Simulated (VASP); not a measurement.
# Ga2Cu (P4/mmm) in VASP: single point with PBEsol

Aim: the single point of Ga2Cu with PBEsol.

Everything below comes from runs of VASP 6.6.1. Logs are shortened: lines on timing, memory, paths and dates and some standing lists are left out, and cuts for length are marked.

## 1. The cell of the first run

Symmetry: P4/mmm, No. 123, tetragonal system. The conventional cell has a = 2.830 Å, b = 2.830 Å, c = 5.839 Å, α = 90.00°, β = 90.00°, γ = 90.00°. Within 3.2 Å of Ga (site symmetry 4mm) lie 5 Ga at 2.39 to 2.83 Å and 4 Cu at 2.64 Å. Cu (site symmetry 4/mmm) has 8 Ga at 2.64 Å and 4 Cu at 2.83 Å within 3.5 Å.

## 2. Single point, PBEsol

INCAR reads:

```
PREC = Accurate ; ENCUT = 600
EDIFF = 1E-6 ; ISMEAR = 0
SIGMA = 0.2 ; LREAL = F
LASPH = T ; NELM = 120
ALGO = Normal ; ISIF = 2
LWAVE = F ; LCHARG = T
GGA = PS ; LELF = T
LVHAR = T ; NBANDS = 26
GGA_COMPAT = F
```

KPOINTS reads:

```
regular mesh
0
Gamma
  5 5 3
```

POSCAR reads:

```
Ga2Cu
1.0
    2.8300000000      0.0000000000      0.0000000000
    0.0000000000      2.8300000000      0.0000000000
    0.0000000000      0.0000000000      5.8390000000
Ga Cu
2 1
Direct
    0.5000000000      0.5000000000      0.2950000000
    0.5000000000      0.5000000000      0.7050000000
    0.0000000000      0.0000000000      0.0000000000
```

Potentials or basis: VASP PAW PBE potentials, release 64 (Ga_d, Cu).

Started as:

```bash
> cat potpaw_PBE.64/Ga_d/POTCAR potpaw_PBE.64/Cu/POTCAR > POTCAR
> mpirun -np 1 vasp_std > vasp.out
```

OUTCAR:

```text
PREC = Accurate
   ENCUT = 600
   EDIFF = 1E-6
   ISMEAR = 0
   LREAL = F
   LASPH = T
   NELM = 120
   ISIF = 2
   GGA = PS

 ion  position               nearest neighbor table
   1  0.500  0.500  0.295-   2 2.39   3 2.64   3 2.64   3 2.64   3 2.64
   2  0.500  0.500  0.705-   1 2.39   3 2.64   3 2.64   3 2.64   3 2.64
   3  0.000  0.000  0.000-   1 2.64   2 2.64   1 2.64   2 2.64   1 2.64   2 2.64   1 2.64   2 2.64

  LATTYP: Found a simple tetragonal cell.
 ALAT       =     2.8300000000
 C/A-ratio  =     2.0632508834

  Lattice vectors:

 A1 = (   2.8300000000,   0.0000000000,   0.0000000000)
 A2 = (   0.0000000000,   2.8300000000,   0.0000000000)
 A3 = (   0.0000000000,   0.0000000000,   5.8390000000)

Analysis of symmetry for initial positions (statically):
=====================================================================
 Subroutine PRICEL returns:
 Original cell was already a primitive cell.

 Routine SETGRP: Setting up the symmetry group for a
 simple tetragonal supercell.

 Subroutine GETGRP returns: Found 16 space group operations
 (whereof 16 operations were pure point group operations)
 out of a pool of 16 trial point group operations.

The static configuration has the point symmetry D_4h.

Analysis of symmetry for dynamics (positions and initial velocities):
=====================================================================
 Subroutine PRICEL returns:
 Original cell was already a primitive cell.

 Routine SETGRP: Setting up the symmetry group for a
 simple tetragonal supercell.

 Subroutine GETGRP returns: Found 16 space group operations
 (whereof 16 operations were pure point group operations)
 out of a pool of 16 trial point group operations.

The dynamic configuration has the point symmetry D_4h.

 Subroutine INISYM returns: Found 16 space group operations
 (whereof 16 operations are pure point group operations),
 and found     1 'primitive' translations

----------------------------------------------------------------------------------------

                                     Primitive cell

  volume of cell :      46.7640

  direct lattice vectors                    reciprocal lattice vectors
     2.830000000  0.000000000  0.000000000     0.353356890  0.000000000  0.000000000
     0.000000000  2.830000000  0.000000000     0.000000000  0.353356890  0.000000000
     0.000000000  0.000000000  5.839000000     0.000000000  0.000000000  0.171262202

  length of vectors
     2.830000000  2.830000000  5.839000000     0.353356890  0.353356890  0.171262202

  position of ions in fractional coordinates (direct lattice)
     0.500000000  0.500000000  0.295000000
     0.500000000  0.500000000  0.705000000
     0.000000000  0.000000000  0.000000000

  ion indices of the primitive-cell ions
   primitive index   ion index
                 1           1
                 2           2
                 3           3

----------------------------------------------------------------------------------------

 KPOINTS: regular mesh

Automatic generation of k-mesh.
 Grid dimensions read from file:
 generate k-points for:    5    5    3

 Generating k-lattice:

  Cartesian coordinates                     Fractional coordinates (reciprocal lattice)
     0.070671378  0.000000000  0.000000000     0.200000000  0.000000000  0.000000000
     0.000000000  0.070671378  0.000000000     0.000000000  0.200000000  0.000000000
     0.000000000  0.000000000  0.057087401     0.000000000  0.000000000  0.333333333

  Length of vectors
     0.070671378  0.070671378  0.057087401

  Shift w.r.t. Gamma in fractional coordinates (k-lattice)
     0.000000000  0.000000000  0.000000000

 Subroutine IBZKPT returns following result:
 ===========================================

 Found     12 irreducible k-points:

 Following reciprocal coordinates:
            Coordinates               Weight
  0.000000  0.000000  0.000000      1.000000
  0.200000  0.000000  0.000000      4.000000
  0.400000  0.000000  0.000000      4.000000
  0.200000  0.200000  0.000000      4.000000
  0.400000  0.200000  0.000000      8.000000
  0.400000  0.400000  0.000000      4.000000
  0.000000  0.000000  0.333333      2.000000
  0.200000  0.000000  0.333333      8.000000
  0.400000  0.000000  0.333333      8.000000
  0.200000  0.200000  0.333333      8.000000
  0.400000  0.200000  0.333333     16.000000
  0.400000  0.400000  0.333333      8.000000
   k-points           NKPTS =     12   k-points in BZ     NKDIM =     12   number of bands    NBANDS=     26
   number of dos      NEDOS =    301   number of ions     NIONS =      3
   total plane-waves  NPLWV =  27648
   dimension x,y,z NGX =    24 NGY =   24 NGZ =   48
   dimension x,y,z NGXF=    48 NGYF=   48 NGZF=   96
   ions per type =               2   1
   NGX,Y,Z   is equivalent  to a cutoff of  14.10, 14.10, 13.67 a.u.
   NGXF,Y,Z  is equivalent  to a cutoff of  28.20, 28.20, 27.33 a.u.
 SYSTEM =  unknown system
   PREC   = accura    normal or accurate (medium, high low for compatibility)
   ISTART =      0    job   : 0-new  1-cont  2-samecut
   ICHARG =      2    charge: 1-file 2-atom 10-const
   ISPIN  =      1    spin polarized calculation?
   LNONCOLLINEAR =      F non collinear calculations
   LSORBIT =      F    spin-orbit coupling
   LASPH  =      T    aspherical Exc in radial PAW
   ENCUT  =  600.0 eV  44.10 Ry    6.64 a.u.   5.65  5.65 11.66*2*pi/ulx,y,z
   NELM   =    120;   NELMIN=  2; NELMDL= -5     # of ELM steps
   EDIFF  = 0.1E-05   stopping-criterion for ELM
   LREAL  =      F    real-space projection
   EDIFFG = 0.1E-04   stopping-criterion for IOM
   NSW    =      0    number of steps for IOM
   IBRION =     -1    ionic relax: 0-MD 1-quasi-New 2-CG
   NFREE  =      0    steps in history (QN), initial steepest desc. (CG)
   ISIF   =      2    stress and relaxation
   ISYM   =      2    0-nonsym 1-usesym 2-fastsym
   POTIM  = 0.5000    time-step for ionic-motion
   TEBEG  =    0.0;   TEEND  =   0.0 temperature during run
   PSTRESS=    0.0 pullay stress
   NELECT =      37.0000    total number of electrons
   NUPDOWN=      -1.0000    fix difference up-down
   EMIN   =  10.00;   EMAX   =-10.00  energy-range for DOS
   EFERMI =   0.00;   METHOD = LEGACY
   ISMEAR =     0;   SIGMA  =   0.20  broadening in eV -4-tet -1-fermi 0-gaus
   EFERMI_NEDOS =   21; number of points for ismear=-14 and -15
   IALGO  =     38    algorithm
   IMIX   =      4    mixing-type and parameters
     AMIX     =   0.40;   BMIX     =  1.00
     AMIX_MAG =   1.60;   BMIX_MAG =  1.00
  volume/ion in A,a.u.               =      15.59       105.19
  Fermi-wavevector in a.u.,A,eV,Ry     =   1.514159  2.861347 31.193791  2.292679
  Thomas-Fermi vector in A             =   2.623854
   LORBIT       =      0    0 simple, 1 ext, 2 COOP (PROOUT), +10 PAW based schemes
   GGA     = PS    functional components
   LHFCALC =     F    Hartree Fock is set to
   AEXX    =    0.0000 exact exchange contribution
   IVDW    =     0    specifies the selected vdW correction
   LEPSILON=     F    determine dielectric tensor
   LRPA    =     F    only Hartree local field effects (RPA)
 non-spin polarized calculation
 Gauss-broadening in eV      SIGMA  =   0.20
  energy-cutoff  :      600.00
  volume of cell :       46.76
 maximum number of plane-waves:      1574
 NGX is ok and might be reduce to    24
   NGX = 11   NGY = 11   NGZ = 23

 number of electron      37.0000001 magnetization

 Free energy of the ion-electron system (eV)
  ---------------------------------------------------
  ext. energy  EPLUGINS =         0.00000000
  ---------------------------------------------------
  free energy    TOTEN  =       -11.38673111 eV

  energy without entropy =      -11.37540705  energy(sigma->0) =      -11.38106908

 E-fermi :   6.1168     XC(G=0): -11.8407

 val. band max:        6.1051766646   @ k =   0.4000   0.4000   0.0000
 cond. band min:       6.7553178173   @ k =   0.4000   0.4000   0.3333
 fundamental gap:      0.6501411527
 Fermi energy:         6.1168252720

 k-point     1 :       0.0000    0.0000    0.0000
  band No.  band energies     occupation
      1      -8.8179      2.00000
      2      -8.7304      2.00000
      3      -8.6730      2.00000
      4      -8.4810      2.00000
      5      -8.4810      2.00000
      6      -8.3661      2.00000
[... 18 lines left out ...]
     25      17.0373      0.00000
     26      18.0831      0.00000

 k-point     2 :       0.2000    0.0000    0.0000
  band No.  band energies     occupation
      1      -8.7968      2.00000
      2      -8.6507      2.00000
      3      -8.6124      2.00000
      4      -8.5583      2.00000
      5      -8.4764      2.00000
      6      -8.3759      2.00000
[... 18 lines left out ...]
     25      17.6871      0.00000
     26      18.0510      0.00000

 k-point     3 :       0.4000    0.0000    0.0000
  band No.  band energies     occupation
      1      -8.7728      2.00000
      2      -8.6765      2.00000
      3      -8.5488      2.00000
      4      -8.5216      2.00000
      5      -8.4690      2.00000
      6      -8.4383      2.00000
[... 18 lines left out ...]
     25      19.2213      0.00000
     26      19.7020      0.00000

 k-point     4 :       0.2000    0.2000    0.0000
  band No.  band energies     occupation
      1      -8.7663      2.00000
      2      -8.5728      2.00000
      3      -8.5595      2.00000
      4      -8.5367      2.00000
      5      -8.5263      2.00000
      6      -8.4287      2.00000
[... 18 lines left out ...]
     25      14.8599      0.00000
     26      17.0555      0.00000

 k-point     5 :       0.4000    0.2000    0.0000
  band No.  band energies     occupation
      1      -8.7359      2.00000
      2      -8.6604      2.00000
      3      -8.5335      2.00000
      4      -8.5103      2.00000
      5      -8.4688      2.00000
      6      -8.4334      2.00000
[... 18 lines left out ...]
     25      16.5572      0.00000
     26      16.5765      0.00000

 k-point     6 :       0.4000    0.4000    0.0000
  band No.  band energies     occupation
      1      -8.6988      2.00000
      2      -8.6376      2.00000
      3      -8.6305      2.00000
      4      -8.6202      2.00000
      5      -8.5579      2.00000
      6      -8.3705      2.00000
[... 18 lines left out ...]
     25      12.1437      0.00000
     26      13.8138      0.00000

 k-point     7 :       0.0000    0.0000    0.3333
  band No.  band energies     occupation
      1      -8.7873      2.00000
      2      -8.7257      2.00000
      3      -8.6777      2.00000
      4      -8.4755      2.00000
      5      -8.4755      2.00000
      6      -8.3900      2.00000
[... 18 lines left out ...]
     25      18.1331      0.00000
     26      18.5814      0.00000

 k-point     8 :       0.2000    0.0000    0.3333
  band No.  band energies     occupation
      1      -8.7685      2.00000
      2      -8.6434      2.00000
      3      -8.6162      2.00000
      4      -8.5438      2.00000
      5      -8.4693      2.00000
      6      -8.3758      2.00000
[... 18 lines left out ...]
     25      18.2096      0.00000
     26      19.5018      0.00000

 k-point     9 :       0.4000    0.0000    0.3333
  band No.  band energies     occupation
      1      -8.7487      2.00000
      2      -8.6501      2.00000
      3      -8.5507      2.00000
      4      -8.5093      2.00000
      5      -8.4593      2.00000
      6      -8.4401      2.00000
[... 18 lines left out ...]
     25      18.1852      0.00000
     26      20.0265      0.00000

 k-point    10 :       0.2000    0.2000    0.3333
  band No.  band energies     occupation
      1      -8.7336      2.00000
      2      -8.5708      2.00000
      3      -8.5415      2.00000
      4      -8.5314      2.00000
      5      -8.5260      2.00000
      6      -8.4272      2.00000
[... 18 lines left out ...]
     25      17.1805      0.00000
     26      20.9564      0.00000

 k-point    11 :       0.4000    0.2000    0.3333
  band No.  band energies     occupation
      1      -8.7044      2.00000
      2      -8.6391      2.00000
      3      -8.5231      2.00000
      4      -8.5077      2.00000
      5      -8.4730      2.00000
      6      -8.4357      2.00000
[... 18 lines left out ...]
     25      16.1307      0.00000
     26      16.2814      0.00000

 k-point    12 :       0.4000    0.4000    0.3333
  band No.  band energies     occupation
      1      -8.6630      2.00000
      2      -8.6240      2.00000
      3      -8.6192      2.00000
      4      -8.6110      2.00000
      5      -8.5657      2.00000
      6      -8.3844      2.00000
[... 18 lines left out ...]
     25      13.2211      0.00000
     26      13.9215      0.00000

------------------------ aborting loop because EDIFF is reached ----------------------------------------

  FORCE on cell =-STRESS in cart. coord.  units (eV):
  Direction    XX          YY          ZZ          XY          YZ          ZX
  --------------------------------------------------------------------------------------
  -------------------------------------------------------------------------------------
  Total       -1.3617070     -1.3617070     -0.8990915      0.0000000      0.0000000      0.0000000
  in kB      -46.6533574    -46.6533574    -30.8037183      0.0000000      0.0000000      0.0000000
  external PRESSURE =     -41.3701444 kB  Pullay stress =       0.0000000 kB

 VOLUME and BASIS-vectors are now :
 -----------------------------------------------------------------------------
  energy-cutoff  :      600.00
  volume of cell :       46.76
      direct lattice vectors                 reciprocal lattice vectors
     2.830000000  0.000000000  0.000000000     0.353356890  0.000000000  0.000000000
     0.000000000  2.830000000  0.000000000     0.000000000  0.353356890  0.000000000
     0.000000000  0.000000000  5.839000000     0.000000000  0.000000000  0.171262202

 POSITION                                       TOTAL-FORCE (eV/Angst)
 -----------------------------------------------------------------------------------
      1.41500      1.41500      1.72251         0.000000      0.000000     -1.217057
      1.41500      1.41500      4.11649         0.000000      0.000000      1.217057
      0.00000      0.00000      0.00000         0.000000      0.000000      0.000000
 -----------------------------------------------------------------------------------
    total drift:                                0.000000     -0.000000      0.000000

  FREE ENERGIE OF THE ION-ELECTRON SYSTEM (eV)
  ---------------------------------------------------
  free  energy   TOTEN  =       -11.3867311124 eV

  energy  without entropy=      -11.3754070455  energy(sigma->0) =      -11.38106908
```

Run time: 18 s. Hardware: 1 thread of Intel Xeon 8481C, shared host; peak memory 0.17 GiB.

Results:

```
Free energy            : -11.3867 eV
Pressure               : -4.1 GPa
Largest force          : 1.217 eV/Å
Band gap on the k mesh : zero (an odd number of electrons rules out a gap without spin polarisation)
```

Forces in eV/Å, atoms in the order of the input:
```
Ga   0.000  0.000 -1.217
Ga   0.000  0.000  1.217
Cu   0.000  0.000  0.000
```

Stress tensor (GPa, compression positive):
```
-4.67  0.00  0.00
 0.00 -4.67  0.00
 0.00  0.00 -3.08
```

Caveat: the k points lie up to 0.44 Å⁻¹ apart, too coarse for converged energies and pressures of a metal; the PAW data sets were made with another functional, which shifts forces and pressure a little.

The gap in the log of VASP goes by the Fermi energy; the results here count the filled bands.